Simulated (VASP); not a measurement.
# Si (P2_1/m) in VASP: further runs, part 2 of 2

VASP 6.6.1. The steps go on from the part before.

### 3 Single point, PBE+D3(BJ) (atom 1 (Si) moved by (-0.150, +0.000) A along x and y)

Input file INCAR:

```
ALGO = Normal
EDIFF = 1E-6
ENCUT = 520
GGA = PE
ISIF = 2
ISMEAR = 0
IVDW = 12
LASPH = True
LCHARG = False
LREAL = False
LWAVE = False
NBANDS = 11
NELM = 60
PREC = Accurate
SIGMA = 0.15
```

Input file KPOINTS:

```
k-points
0
Gamma
  21 21 10
```

Input file POSCAR:

```
Si
1.0
    2.6655775094      0.0000000000      0.0000000000
   -1.3327887547      2.3084578389      0.0000000000
    0.0000000000      0.0000000000      4.5062692700
Si
2
Direct
    0.2770603495      0.6666666667      0.2500000000
    0.6666666667      0.3333333333      0.7500000000
```

Potentials or basis: VASP PAW PBE potentials, release 64 (Si).

On the command line:

```
$ cat potpaw_PBE.64/Si/POTCAR > POTCAR
$ mpirun -np 1 vasp_std > vasp.out
```

OUTCAR:

```text
EDIFF = 1E-6
   ENCUT = 520
   GGA = PE
   ISIF = 2
   ISMEAR = 0
   IVDW = 12
   LASPH = True
   LREAL = False
   NELM = 60
   PREC = Accurate
 IVDW          = 12

 ion  position               nearest neighbor table
   1  0.277  0.667  0.250-   2 2.66   2 2.66   2 2.73   2 2.73   2 2.80   2 2.80
   2  0.667  0.333  0.750-   1 2.66   1 2.66   1 2.73   1 2.73   1 2.80   1 2.80

  LATTYP: Found a hexagonal cell.
 ALAT       =     2.6655775094
 C/A-ratio  =     1.6905414508

  Lattice vectors:

 A1 = (   2.6655775094,   0.0000000000,   0.0000000000)
 A2 = (  -1.3327887547,   2.3084578389,   0.0000000000)
 A3 = (   0.0000000000,   0.0000000000,   4.5062692700)

Analysis of symmetry for initial positions (statically):
=====================================================================
 Subroutine PRICEL returns:
 Original cell was already a primitive cell.

 Routine SETGRP: Setting up the symmetry group for a
 hexagonal supercell.

 Subroutine GETGRP returns: Found  4 space group operations
 (whereof  1 operations were pure point group operations)
 out of a pool of 24 trial point group operations.

The static configuration has the point symmetry C_1 .
 The point group associated with its full space group is C_2h.

Analysis of symmetry for dynamics (positions and initial velocities):
=====================================================================
 Subroutine PRICEL returns:
 Original cell was already a primitive cell.

 Routine SETGRP: Setting up the symmetry group for a
 hexagonal supercell.

 Subroutine GETGRP returns: Found  4 space group operations
 (whereof  1 operations were pure point group operations)
 out of a pool of 24 trial point group operations.

The dynamic configuration has the point symmetry C_1 .
 The point group associated with its full space group is C_2h.

 Subroutine INISYM returns: Found  4 space group operations
 (whereof  1 operations are pure point group operations),
 and found     1 'primitive' translations

----------------------------------------------------------------------------------------

                                     Primitive cell

  volume of cell :      27.7288

  direct lattice vectors                    reciprocal lattice vectors
     2.665577509  0.000000000  0.000000000     0.375153225  0.216594816  0.000000000
    -1.332788755  2.308457839  0.000000000     0.000000000  0.433189631  0.000000000
     0.000000000  0.000000000  4.506269270     0.000000000  0.000000000  0.221913059

  length of vectors
     2.665577509  2.665577509  4.506269270     0.433189631  0.433189631  0.221913059

  position of ions in fractional coordinates (direct lattice)
     0.277060349  0.666666667  0.250000000
     0.666666667  0.333333333  0.750000000

  ion indices of the primitive-cell ions
   primitive index   ion index
                 1           1
                 2           2

----------------------------------------------------------------------------------------

 KPOINTS: k-points

Automatic generation of k-mesh.
 Grid dimensions read from file:
 generate k-points for:   21   21   10

 Generating k-lattice:

  Cartesian coordinates                     Fractional coordinates (reciprocal lattice)
     0.017864439  0.010314039  0.000000000     0.047619048  0.000000000  0.000000000
     0.000000000  0.020628078  0.000000000     0.000000000  0.047619048  0.000000000
     0.000000000  0.000000000  0.022191306     0.000000000  0.000000000  0.100000000

  Length of vectors
     0.020628078  0.020628078  0.022191306

  Shift w.r.t. Gamma in fractional coordinates (k-lattice)
     0.000000000  0.000000000  0.000000000

 Subroutine IBZKPT returns following result:
 ===========================================

 Found   1326 irreducible k-points:

 Following reciprocal coordinates:
            Coordinates               Weight
  0.000000  0.000000  0.000000      1.000000
  0.047619 -0.000000  0.000000      2.000000
  0.000000  0.047619  0.000000      2.000000
 -0.047619  0.047619  0.000000      2.000000
  0.095238  0.000000  0.000000      2.000000
  0.000000  0.095238  0.000000      2.000000
[... 16 lines left out ...]
  0.380952  0.000000  0.000000      2.000000
  0.000000  0.380952  0.000000      2.000000
 [... further k-points ...]
   k-points           NKPTS =   1326   k-points in BZ     NKDIM =   1326   number of bands    NBANDS=     11
   number of dos      NEDOS =    301   number of ions     NIONS =      2
   total plane-waves  NPLWV =  14400
   dimension x,y,z NGX =    20 NGY =   20 NGZ =   36
   dimension x,y,z NGXF=    40 NGYF=   40 NGZF=   72
   ions per type =               2
   NGX,Y,Z   is equivalent  to a cutoff of  12.47, 12.47, 13.28 a.u.
   NGXF,Y,Z  is equivalent  to a cutoff of  24.95, 24.95, 26.56 a.u.
 SYSTEM =  unknown system
   PREC   = accura    normal or accurate (medium, high low for compatibility)
   ISTART =      0    job   : 0-new  1-cont  2-samecut
   ICHARG =      2    charge: 1-file 2-atom 10-const
   ISPIN  =      1    spin polarized calculation?
   LNONCOLLINEAR =      F non collinear calculations
   LSORBIT =      F    spin-orbit coupling
   LASPH  =      T    aspherical Exc in radial PAW
   ENCUT  =  520.0 eV  38.22 Ry    6.18 a.u.   4.96  4.96  8.38*2*pi/ulx,y,z
   NELM   =     60;   NELMIN=  2; NELMDL= -5     # of ELM steps
   EDIFF  = 0.1E-05   stopping-criterion for ELM
   LREAL  =      F    real-space projection
[... 7 lines left out ...]
   TEBEG  =    0.0;   TEEND  =   0.0 temperature during run
   PSTRESS=    0.0 pullay stress
   NELECT =       8.0000    total number of electrons
   NUPDOWN=      -1.0000    fix difference up-down
   EMIN   =  10.00;   EMAX   =-10.00  energy-range for DOS
   EFERMI =   0.00;   METHOD = LEGACY
   ISMEAR =     0;   SIGMA  =   0.15  broadening in eV -4-tet -1-fermi 0-gaus
   EFERMI_NEDOS =   21; number of points for ismear=-14 and -15
   IALGO  =     38    algorithm
   IMIX   =      4    mixing-type and parameters
     AMIX     =   0.40;   BMIX     =  1.00
     AMIX_MAG =   1.60;   BMIX_MAG =  1.00
  volume/ion in A,a.u.               =      13.86        93.56
  Fermi-wavevector in a.u.,A,eV,Ry     =   1.081753  2.044216 15.921389  1.170189
  Thomas-Fermi vector in A             =   2.217777
   LORBIT       =      0    0 simple, 1 ext, 2 COOP (PROOUT), +10 PAW based schemes
   GGA     = PE    functional components
   LHFCALC =     F    Hartree Fock is set to
   AEXX    =    0.0000 exact exchange contribution
   IVDW    =    12    specifies the selected vdW correction
   LEPSILON=     F    determine dielectric tensor
   LRPA    =     F    only Hartree local field effects (RPA)
 non-spin polarized calculation
 Gauss-broadening in eV      SIGMA  =   0.15
  energy-cutoff  :      520.00
  volume of cell :       27.73
 maximum number of plane-waves:       771
   NGX =  9   NGY =  9   NGZ = 17

 number of electron       8.0000001 magnetization

 Free energy of the ion-electron system (eV)
  ---------------------------------------------------
  ext. energy  EPLUGINS =         0.00000000
  ---------------------------------------------------
  free energy    TOTEN  =        -9.83348267 eV

  energy without entropy =       -9.82453500  energy(sigma->0) =       -9.82900883

 E-fermi :  10.7299     XC(G=0): -11.3670

 val. band max:       10.7279048246   @ k =  -0.4286   0.3810   0.2000
 cond. band min:      10.7303194740   @ k =  -0.1429  -0.4762   0.1000
 fundamental gap:      0.0024146494
 Fermi energy:        10.7298554056

 k-point     1 :       0.0000    0.0000    0.0000
  band No.  band energies     occupation
      1      -4.1164      2.00000
      2       2.5080      2.00000
      3       3.3586      2.00000
      4      19.6143      0.00000
      5      20.0178      0.00000
      6      20.8524      0.00000
      7      21.3199      0.00000
      8      21.6508      0.00000
      9      21.8235      0.00000
     10      23.6663      0.00000
     11      24.9761      0.00000
[... 309 lines left out ...]
 k-point    24 :       0.0000    0.3810    0.0000
  band No.  band energies     occupation
      1      -0.1985      2.00000
      2       5.9763      2.00000
      3       6.4984      2.00000
      4       7.0512      2.00000
      5      12.4146      0.00000
      6      13.3460      0.00000
      7      14.8801      0.00000
      8      16.8935      0.00000
      9      20.1835      0.00000
     10      22.4998      0.00000
     11      23.1091      0.00000

 [... further k-points ...]

------------------------ aborting loop because EDIFF is reached ----------------------------------------

 Edisp (eV)   -0.89572

 E8    (eV) :    -0.3662

  FORCE on cell =-STRESS in cart. coord.  units (eV):
  Direction    XX          YY          ZZ          XY          YZ          ZX
  --------------------------------------------------------------------------------------
  -------------------------------------------------------------------------------------
  Total      -0.40294    -0.43007    -0.24665    -0.00788     0.00000     0.00000
  in kB     -23.28201   -24.84981   -14.25141    -0.45533     0.00000     0.00000
  external pressure =      -20.79 kB  Pullay stress =        0.00 kB

 VOLUME and BASIS-vectors are now :
 -----------------------------------------------------------------------------
  energy-cutoff  :      520.00
  volume of cell :       27.73
      direct lattice vectors                 reciprocal lattice vectors
     2.665577509  0.000000000  0.000000000     0.375153225  0.216594816  0.000000000
    -1.332788755  2.308457839  0.000000000     0.000000000  0.433189631  0.000000000
     0.000000000  0.000000000  4.506269270     0.000000000  0.000000000  0.221913059

 POSITION                                       TOTAL-FORCE (eV/Angst)
 -----------------------------------------------------------------------------------
     -0.15000      1.53897      1.12657        -0.069108     -0.019113     -0.000000
      1.33279      0.76949      3.37970         0.069108      0.019113      0.000000
 -----------------------------------------------------------------------------------
    total drift:                               -0.000000      0.000000      0.000000

  FREE ENERGIE OF THE ION-ELECTRON SYSTEM (eV)
  ---------------------------------------------------
  free  energy   TOTEN  =       -10.7291990333 eV

  energy  without entropy=      -10.7202513659  energy(sigma->0) =      -10.72472520
```

stdout:

```text
POSCAR found type information on POSCAR Si
 POSCAR found :  1 types and       2 ions
 scaLAPACK will be used
 LDA part: xc-table for (Slater+PW92), standard interpolation
 POSCAR, INCAR and KPOINTS ok, starting setup
 FFT: planning ... GRIDC
 FFT: planning ... GRID_SOFT
 FFT: planning ... GRID
 WAVECAR not read
 entering main loop
```

Wall time 3.6 min (1 thread of Intel Xeon 8259CL, shared host); peak memory 0.41 GiB.

What came out:

```yaml
Free_energy: -10.7292 eV
Pressure: -2.1 GPa
Largest_force: 0.072 eV/Å
Band_gap_on_the_k_mesh: zero (bands 4 and 5 overlap by 12.61 eV)
Dispersion_energy_per_atom: -0.448 eV
```

Forces on the atoms (eV/Å):
```
Si  -0.069 -0.019  0.000
Si   0.069  0.019  0.000
```

Stress tensor (GPa, compression positive):
```
-2.33 -0.05  0.00
-0.05 -2.48  0.00
 0.00  0.00 -1.43
```

Levels at points of the mesh, in eV from the Fermi level:
```tsv
k point	band 1	band 2	band 3	band 4	band 5	band 6	band 7	band 8	band 9
(0.00, 0.00, 0.00)	-14.85	-8.22	-7.37	8.88	9.29	10.12	10.59	10.92	11.09
(0.00, 0.00, 0.50)	-13.07	-13.07	0.65	0.65	10.31	10.31	10.62	10.62	11.95
```

Caveat: the cell differs from its parent crystal (atom 1 (Si) moved by (-0.150, +0.000) A along x and y).
